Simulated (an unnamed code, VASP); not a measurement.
# V4GeS8 in two plane-wave programs

One calculation is typed for both programs; each brings its own data sets and cutoff. How far apart do they land? The cell is taken from a series of VASP runs on this material, whose earlier steps may have relaxed, scaled or displaced it; both programs get it as it stands.

Main program and level: unnamed code; plane waves, with VASP 6.6.1 beside it; single point at PBE, DFT+U.

## Step 1: Set-up

Symmetry: Imm2, No. 44, orthorhombic system. The conventional cell has a = 6.812 Å, b = 6.946 Å, c = 9.634 Å, α = 90.00°, β = 90.00°, γ = 90.00°. Nearest to V lie 6 S at 2.27 to 2.57 Å. V has 6 S at 2.26 to 2.62 Å and 1 V at 2.65 Å nearest. Nearest to Ge lie 4 S at 2.29 Å. S has 3 V at 2.27 to 2.29 Å nearest. Nearest to S lie 1 Ge at 2.29 Å and 3 V at 2.57 Å. Nearest to S lie 3 V at 2.26 to 2.29 Å. Farther neighbours and most contacts between anions are not listed.

As a file:

```cif
data_structure
_symmetry_space_group_name_H-M 'Imm2'
_symmetry_Int_Tables_number 44
_cell_length_a 6.8121
_cell_length_b 6.9455
_cell_length_c 9.6344
_cell_angle_alpha 90.000
_cell_angle_beta 90.000
_cell_angle_gamma 90.000
_cell_volume 455.84
loop_
_atom_site_label
_atom_site_type_symbol
_atom_site_symmetry_multiplicity
_atom_site_Wyckoff_symbol
_atom_site_fract_x
_atom_site_fract_y
_atom_site_fract_z
_atom_site_occupancy
V1 V 4 d 0.00000 0.79107 0.60354 1
V2 V 4 c 0.80558 0.00000 0.39503 1
Ge1 Ge 2 a 0.00000 0.00000 0.99435 1
S1 S 4 c 0.74637 0.00000 0.62870 1
S2 S 4 c 0.72845 0.00000 0.13438 1
S3 S 4 d 0.00000 0.73891 0.36904 1
S4 S 4 d 0.50000 0.22493 0.36310 1
```

## Step 2: unnamed code: single point, PBE, DFT+U

The unnamed code runs on its default PAW (the set named soft_2) files.

A single point gives forces, pressure and levels at one fixed geometry, so differences don't come from the geometry; what else differs is listed under the comparison.

input.yaml

```yaml
crystal:
  lattice:
    - [-3.406054, 3.472761, 4.817183]
    - [3.406054, -3.472761, 4.817183]
    - [3.406054, 3.472761, -4.817183]
  atoms:
    - { symbol: V, position: [0.39461, 0.603537, 0.791073], spin: 2.0 }
    - { symbol: V, position: [0.812464, 0.603537, 0.208927], spin: -2.0 }
    - { symbol: V, position: [0.395029, 0.200604, 0.805575], spin: 2.0 }
    - { symbol: V, position: [0.395029, 0.589454, 0.194425], spin: -2.0 }
    - { symbol: Ge, position: [0.994347, 0.994347, 0.0] }
    - { symbol: S, position: [0.628695, 0.375064, 0.746369] }
    - { symbol: S, position: [0.628695, 0.882326, 0.253631] }
    - { symbol: S, position: [0.134383, 0.862835, 0.728452] }
    - { symbol: S, position: [0.134383, 0.405931, 0.271548] }
    - { symbol: S, position: [0.107948, 0.369037, 0.738911] }
    - { symbol: S, position: [0.630126, 0.369037, 0.261089] }
    - { symbol: S, position: [0.588027, 0.863096, 0.724931] }
    - { symbol: S, position: [0.138165, 0.863096, 0.275069] }
hamiltonian:
  xc: pbe
  pseudopotentials: { kind: paw }
  hubbard: { sites: [{ species: V, l: d, u_eff: 3.2 }] }
magnetization:
  spin_polarized: true
kpoints:
  mp_grid: { grid: [6, 6, 6] }
scf:
  occupations: { method: fermi_dirac, width: 0.1 }
  n_extra_bands: 13
output:
  forces: true
  stress: true
  eigenvalues: true
  write_density: true
  write_potential: true
  elf: true
  volumetric_format: npy
```

Run with:

```
> dft run input.yaml --threads 4 --pin off --max-ram 9216MiB --backend cpu --events-out ev --progress --plain --runs-dir out
```

Numbers of over 12 decimals in the logs are rounded to 6 here.

Output:

```text
V: projections on atomic orbitals take those of the free atom [Ne] 3s2 3p6 3d3 4s2, of charge +0.00 (hamiltonian.pseudopotentials.projection_atoms); the dataset's partial waves leave at most 5.8e-7 of an orbital's norm unspanned inside its sphere
Ge: projections on atomic orbitals take those of the free atom [Ar] 3d10 4s2 4p2, of charge +0.00 (hamiltonian.pseudopotentials.projection_atoms); the dataset's partial waves leave at most 1.2e-6 of an orbital's norm unspanned inside its sphere
S: projections on atomic orbitals take those of the free atom [Ne] 3s2 3p4, of charge +0.00 (hamiltonian.pseudopotentials.projection_atoms); the dataset's partial waves leave at most 1.6e-7 of an orbital's norm unspanned inside its sphere
scf.n_extra_bands = 13 over 57 filled bands (N_el = 114.0): the run solves 70 bands
Engine: dft, aarch64-unknown-linux-gnu
Pseudopotentials: kind: paw
Pseudopotential: V, paw, valence charge 13, recommended cutoff 420 eV (normal), V.paw
Pseudopotential: Ge, paw, valence charge 14, recommended cutoff 420 eV (normal), Ge.paw
Pseudopotential: S, paw, valence charge 6, recommended cutoff 420 eV (normal), S.paw
Functional definition: PBE
  parameter kappa = 0.804
  parameter beta = 0.066725
  exchange = pbe_x(kappa = kappa, mu = beta*pi^2/3)
  correlation = pbe_c(beta = beta)
Crystal: 13 atoms, lattice volume = 227.918 Å³
Basis set: ecut = 420 eV, 4489 PW (Γ), exchange–correlation on 96×96×96 points (8 copies of the dense FFT grid, shifted against one another)
Bands: 70, of which v1, the nominal top of the filled ones, is band 57 counted from 1 (56 counted from 0)
Symmetry: 1 space group operations
Space group: P1 (ITA 1), of the structure as read, at distance tolerance 6.1e-5 Å
Magnetic group: BNS 5.15 (UNI 22), of the structure as read, at distance tolerance 6.1e-5 Å
k-points: 112 of 216 (time reversal used)
Non-local potential: V, projectors of the file, l = 0: 3, l = 1: 2, l = 2: 3, l = 3: 1
Non-local potential: Ge, projectors of the file, l = 0: 2, l = 1: 2, l = 2: 3, l = 3: 1
Non-local potential: S, projectors of the file, l = 0: 2, l = 1: 2, l = 2: 2
PAW form: soft (Blöchl's): semilocal exchange-correlation on the pseudo side does not see the compensation charge
PAW one-centre angular grid: V, 590 points (default); XC on 64 Gauss nodes
PAW one-centre angular grid: Ge, 590 points (default); XC on 64 Gauss nodes
PAW one-centre angular grid: S, 110 points (default); XC on 64 Gauss nodes
Initial density: superposition of atomic densities (chi_scale 0.1, normalization cell, long waves kept (reshape's long-wave potential 0.06 eV rms))
Starting moments: Σ|m| = 8 μB on 4 of 13 sites
Starting magnetic order: altermagnet, d-wave, bulk spin-momentum locking; spin-degenerate plane through Γ normal to [1 1 0] of the run's lattice
Initial wavefunctions: pseudopotential atomic-orbital guess
Functional: x = pbe(κ = 0.804, μ = 0.219515), c = pbe(β = 0.066725)
SCF iter   1: F=—  HF=-23165.879944 eV  |F-HF|=—  |Δ(HF+E_count)|=         —  Δρ=3.92e-2 (↑3.92e-2 ↓3.92e-2)  dr2=4.93e1  dr2_m=3.84e-1  M=-0.000 μB ∫|m|=9.113 μB  β_m=1.00  ethr=3.10e-3  ⟨swp⟩=5.8  Hψ=57002  notcnv=0
preconditioner: auto → Kerker (q_TF=auto, 2.431 Å⁻¹)  [metal: Δε(μ)=0.009 eV  Ē_g=8.580 eV  σ=0.100 eV  W_gap=0.02  n_scr=58 (ndim 8)  ℏωp=22.3 eV  f_vac=0.000  D(μ)=5.69/eV (n_scr^D=26)]
spin=Collinear: Kerker preconditioning applied to the charge; magnetization (m = ρ↑ − ρ↓) channel mixes plain (no charge-response kernel on spin).
SCF iter   2: F=—  HF=-23163.283852 eV  |F-HF|=—  |Δ(HF+E_count)|=    2.60e0  Δρ=2.35e-2 (↑2.35e-2 ↓2.35e-2)  dr2=1.90e1  dr2_m=9.43e-2  M=0.000 μB ∫|m|=8.892 μB  β_m=0.30  ethr=3.10e-3  ⟨swp⟩=3.0  Hψ=32630  notcnv=0  defer=2
preconditioner: auto → Resta (q_TF=auto, 2.431 Å⁻¹)  ε∞=6.7  [insulator: Δε(μ)=0.224 eV  Ē_g=9.294 eV  σ=0.100 eV  W_gap=0.51  n_scr=58 (ndim 8)  ℏωp=22.3 eV  f_vac=0.000  D(μ)=4.37/eV (n_scr^D=26)  ε∞_Penn≈6.7]
spin=Collinear: Resta preconditioning applied to the charge; magnetization (m = ρ↑ − ρ↓) channel mixes plain (no charge-response kernel on spin).
SCF iter   3: F=—  HF=-23160.425684 eV  |F-HF|=—  |Δ(HF+E_count)|=    2.86e0  Δρ=1.76e-2 (↑1.75e-2 ↓1.76e-2)  dr2=7.57e0  dr2_m=1.22e-1  M=0.000 μB ∫|m|=8.758 μB  β_m=0.30  ethr=3.10e-3  ⟨swp⟩=3.1  Hψ=32053  notcnv=0  defer=130
SCF iter   4: F=—  HF=-23159.412361 eV  |F-HF|=—  |Δ(HF+E_count)|=    1.01e0  Δρ=1.78e-2 (↑1.78e-2 ↓1.78e-2)  dr2=3.49e0  dr2_m=2.19e-1  M=0.000 μB ∫|m|=8.731 μB  β_m=0.30  ethr=3.10e-3  ⟨swp⟩=3.2  Hψ=28838  notcnv=0  defer=250
SCF iter   5: F=—  HF=-23159.282295 eV  |F-HF|=—  |Δ(HF+E_count)|=   1.30e-1  Δρ=6.72e-3 (↑6.72e-3 ↓6.72e-3)  dr2=3.10e-1  dr2_m=3.40e-2  M=0.000 μB ∫|m|=8.661 μB  β_m=0.30  ethr=3.06e-3  ⟨swp⟩=3.2  Hψ=21333  notcnv=0  defer=220
SCF iter   6: F=—  HF=-23159.468052 eV  |F-HF|=—  |Δ(HF+E_count)|=   1.86e-1  Δρ=1.03e-2 (↑1.03e-2 ↓1.03e-2)  dr2=9.66e-1  dr2_m=8.56e-2  M=-0.000 μB ∫|m|=8.604 μB  β_m=0.30  ethr=2.72e-4  ⟨swp⟩=4.6  Hψ=36538  notcnv=0  defer=224
[...]
spin=Collinear: Resta preconditioning applied to the charge; magnetization (m = ρ↑ − ρ↓) channel mixes plain (no charge-response kernel on spin).
[...]
SCF iter  21: F=—  HF=-23159.798215 eV  |F-HF|=—  |Δ(HF+E_count)|=   3.87e-5  Δρ=8.13e-5 (↑5.82e-5 ↓8.13e-5)  dr2=3.56e-5  dr2_m=4.15e-6  M=0.002 μB ∫|m|=7.895 μB  β_m=0.98  ethr=1.73e-8  ⟨swp⟩=2.0  Hψ=28780  notcnv=0  defer=43
SCF iter  22: F=—  HF=-23159.798237 eV  |F-HF|=—  |Δ(HF+E_count)|=   2.19e-5  Δρ=1.00e-4 (↑3.73e-5 ↓1.00e-4)  dr2=4.75e-5  dr2_m=3.96e-6  M=0.002 μB ∫|m|=7.894 μB  β_m=0.97  ethr=1.73e-8  ⟨swp⟩=2.0  Hψ=28143  notcnv=0  defer=42
SCF iter  23: F=—  HF=-23159.798247 eV  |F-HF|=—  |Δ(HF+E_count)|=   9.33e-6  Δρ=8.80e-5 (↑6.91e-5 ↓8.80e-5)  dr2=6.46e-5  dr2_m=2.26e-6  M=0.002 μB ∫|m|=7.896 μB  β_m=0.76  ethr=1.73e-8  ⟨swp⟩=2.0  Hψ=28425  notcnv=0  defer=42
SCF iter  24: F=—  HF=-23159.798251 eV  |F-HF|=—  |Δ(HF+E_count)|=   4.68e-6  Δρ=2.92e-5 (↑2.92e-5 ↓2.76e-5)  dr2=4.77e-6  dr2_m=6.67e-7  M=0.002 μB ∫|m|=7.895 μB  β_m=0.88  ethr=1.73e-8  ⟨swp⟩=2.0  Hψ=28025  notcnv=0  defer=42
SCF iter  25: F=—  HF=-23159.798262 eV  |F-HF|=—  |Δ(HF+E_count)|=   1.08e-5  Δρ=3.77e-5 (↑3.77e-5 ↓2.12e-5)  dr2=6.89e-6  dr2_m=6.26e-7  M=0.002 μB ∫|m|=7.895 μB  β_m=0.79  ethr=4.18e-9  ⟨swp⟩=2.0  Hψ=28664  notcnv=0  defer=41
SCF iter  26: F=—  HF=-23159.798268 eV  |F-HF|=—  |Δ(HF+E_count)|=   5.38e-6  Δρ=1.65e-5 (↑1.46e-5 ↓1.65e-5)  dr2=8.09e-7  dr2_m=2.86e-7  M=0.002 μB ∫|m|=7.895 μB  β_m=0.90  ethr=4.18e-9  ⟨swp⟩=2.0  Hψ=28743  notcnv=0  defer=41
SCF iter  27: F=—  HF=-23159.798271 eV  |F-HF|=—  |Δ(HF+E_count)|=   3.25e-6  Δρ=1.43e-5 (↑9.96e-6 ↓1.43e-5)  dr2=5.47e-7  dr2_m=1.80e-7  M=0.002 μB ∫|m|=7.895 μB  β_m=0.95  ethr=7.09e-10  ⟨swp⟩=2.0  Hψ=28745  notcnv=0  defer=41
SCF iter  28: F=—  HF=-23159.798273 eV  |F-HF|=—  |Δ(HF+E_count)|=   2.30e-6  Δρ=2.03e-5 (↑2.03e-5 ↓1.52e-5)  dr2=3.45e-6  dr2_m=1.23e-7  M=0.002 μB ∫|m|=7.895 μB  β_m=0.79  ethr=4.80e-10  ⟨swp⟩=2.0  Hψ=28744  notcnv=0  defer=41  recentre
SCF iter  29: F=—  HF=-23159.798273 eV  |F-HF|=—  |Δ(HF+E_count)|=   2.09e-7  Δρ=8.70e-6 (↑8.70e-6 ↓8.56e-6)  dr2=5.46e-7  dr2_m=5.32e-8  M=0.002 μB ∫|m|=7.895 μB  β_m=0.90  ethr=4.80e-10  ⟨swp⟩=2.0  Hψ=28741  notcnv=0  defer=41
SCF iter  30: F=-23159.798274 eV  HF=-23159.798274 eV  |F-HF|=4.91e-9  |Δ(HF+E_count)|=   6.97e-7  Δρ=5.53e-6 (↑5.53e-6 ↓3.37e-6)  dr2=9.02e-8  dr2_m=2.07e-8  M=0.002 μB ∫|m|=7.895 μB  ethr=8.77e-11  ⟨swp⟩=7.7  Hψ=99256  notcnv=0
SCF 2 converged in 30 iterations: F = -23159.798274 eV  dr2 = 9.02e-8
  greatest PAW one-centre occupation: 1.000 electrons in one spin orbital (limit 2), on the V atom at site 0 (counted from 0), in its partial waves of l = 0
The result is that of the SCF that stage 2 started: 0.17 eV lower in free energy than the state whose close was followed first; search 1, along the negative reading of a close, found none of its 2 points lower; 46 iterations were spent on what was left
SCF converged after 30 iterations
Magnetization: 0.0020 μB (57.0010 up, 56.9990 down)
Absolute magnetization: 7.8896 μB (∫|ρ↑−ρ↓|, with the PAW one-centre terms)
Spin contamination: 3.5579 ħ² per cell (⟨S²⟩ above its minimum at these occupations)
Per-site moments (μB) at R_I (Å): [(1.299420, 0.936077), (-1.683007, 0.936077), (1.608822, 0.932038), (-1.175052, 0.932038), (-0.000496793, 0.944439), (-0.079499, 0.936077), (0.044084, 0.936077), (-0.021458, 0.944439), (0.016169, 0.944439), (-0.052791, 0.932038), (0.060947, 0.932038), (-0.021269, 0.945067), (0.016751, 0.945067)]
Free energy (F): -23159.798274 eV
Harris-Foulkes:  -23159.798274 eV  (|F-HF|=4.91e-9)
Internal energy: -23159.788765 eV  (E = F + TS)
E sigma→0 (E₀):  -23159.793519 eV
Entropy (-TS):   -0.009509 eV (-0.731 meV/atom)
Fermi energy:    9.248047 eV
--- Per-component energies (eV) ---
  E_band       = -1020.949062
  E_kinetic    = 2320.643020
  E_local      = -9890.869686  (includes V_loc(G=0)·N_el)
  E_nonlocal   = 470.969599
  E_hartree    = 4330.860553
  E_xc         = -1377.881744
  E_vxc        = -1430.362004  (∫ρ·V_xc dr)
  E_hubbard    = 10.289651  (on-site DFT+U / exact-exchange correction)
  E_vhub       = -3.378316  (the Hubbard potential's part of the band-sum identity)
  E_paw        = -11278.540260  (= ΣΔE_a)
  E_vpaw       = -1149.659857  (= ΣTr[D̂ρ^β])
  E_aug_tail   = 0.001324  (compensation charges beyond the density's cutoff)
  E_ewald      = -7745.261221
  E_smearing   = -0.009509  (= −TS)
  E_closure    = 0.000000  (closes the sum)
  Σ components = -23159.798274   (vs F -23159.798274, Δ=0.00e0)
--- Forces (eV/Å), atoms counted from 1 ---
  atom   1  V     -0.38789159    -1.29698114     1.36403012
  atom   2  V      0.45368407     2.04086334     0.74617502
  atom   3  V     -2.95532919    -0.51452936    -0.66450996
  atom   4  V      2.42765054     0.34385895    -1.28109973
  atom   5  Ge    -0.10324584     0.12688678     0.04811737
  atom   6  S     -0.97185503    -0.70740563     0.28841285
  atom   7  S      0.82053839    -0.24115874     0.28986066
  atom   8  S      0.37396273     0.05044836    -0.27535138
  atom   9  S     -0.41271765    -0.03461785    -0.19830374
  atom  10  S      0.18422735    -0.64022887    -0.47507618
  atom  11  S      0.55473652     0.82798595    -0.41408267
  atom  12  S      0.06588872     0.30571672     0.24221042
  atom  13  S     -0.04970804    -0.26080924     0.32955407
  max |Σ_I F_I| component: 6.32e-5 eV/Å
--- Stress (GPa, compression-positive) ---
        9.375031       1.844155      -0.304671
        1.844197       7.089784      -0.242033
       -0.304587      -0.242013       7.209187
  P = ⅓ Tr σ = 7.8913 GPa (78.913 kbar)
--- Band table (eV; the first three rows and the last of 224) ---
  k-point 0 ↑: bands = [... 53 lower, 8.0310, 8.3665, 8.5083, 8.7070, 9.2765, 9.8948, 10.3239, 10.8975, ... 9 higher]
  k-point 1 ↑: bands = [... 53 lower, 7.9496, 8.3169, 8.3765, 8.7194, 9.6933, 10.0598, 10.3187, 10.9062, ... 9 higher]
  k-point 2 ↑: bands = [... 53 lower, 7.7443, 8.2266, 8.3129, 8.7234, 10.1759, 10.2673, 10.4505, 10.7943, ... 9 higher]
  k-point 111 ↓: bands = [... 53 lower, 8.0361, 8.2074, 8.5039, 8.6785, 9.8935, 10.4974, 10.6492, 10.9789, ... 9 higher]
Occupation matrices written to <dir>
```

It took 50 min on 4 threads of Arm Neoverse N1, shared host; peak memory 4.1 GiB.

The column dr2 measures how far the density is from self-consistency, as an energy; F and HF (Harris–Foulkes) agree once it is small.

The run ends at a pressure of 7.89 GPa, with forces up to 3.1 eV/Å.

(Part 1 of 2 ends here.)

[Lines on the potential files, build, host, timing and source positions are cut from VASP's logs without a mark.]

[Logs are printed without paths, hosts, clocks, repeated set-up lines and the standing remarks that a program may print on its own settings, such as how far it seeks lower states.]

[Hosts, paths, dates, database ids (printed as entryN), source tags and the programs' standing remarks are cut or masked in the printed files.]
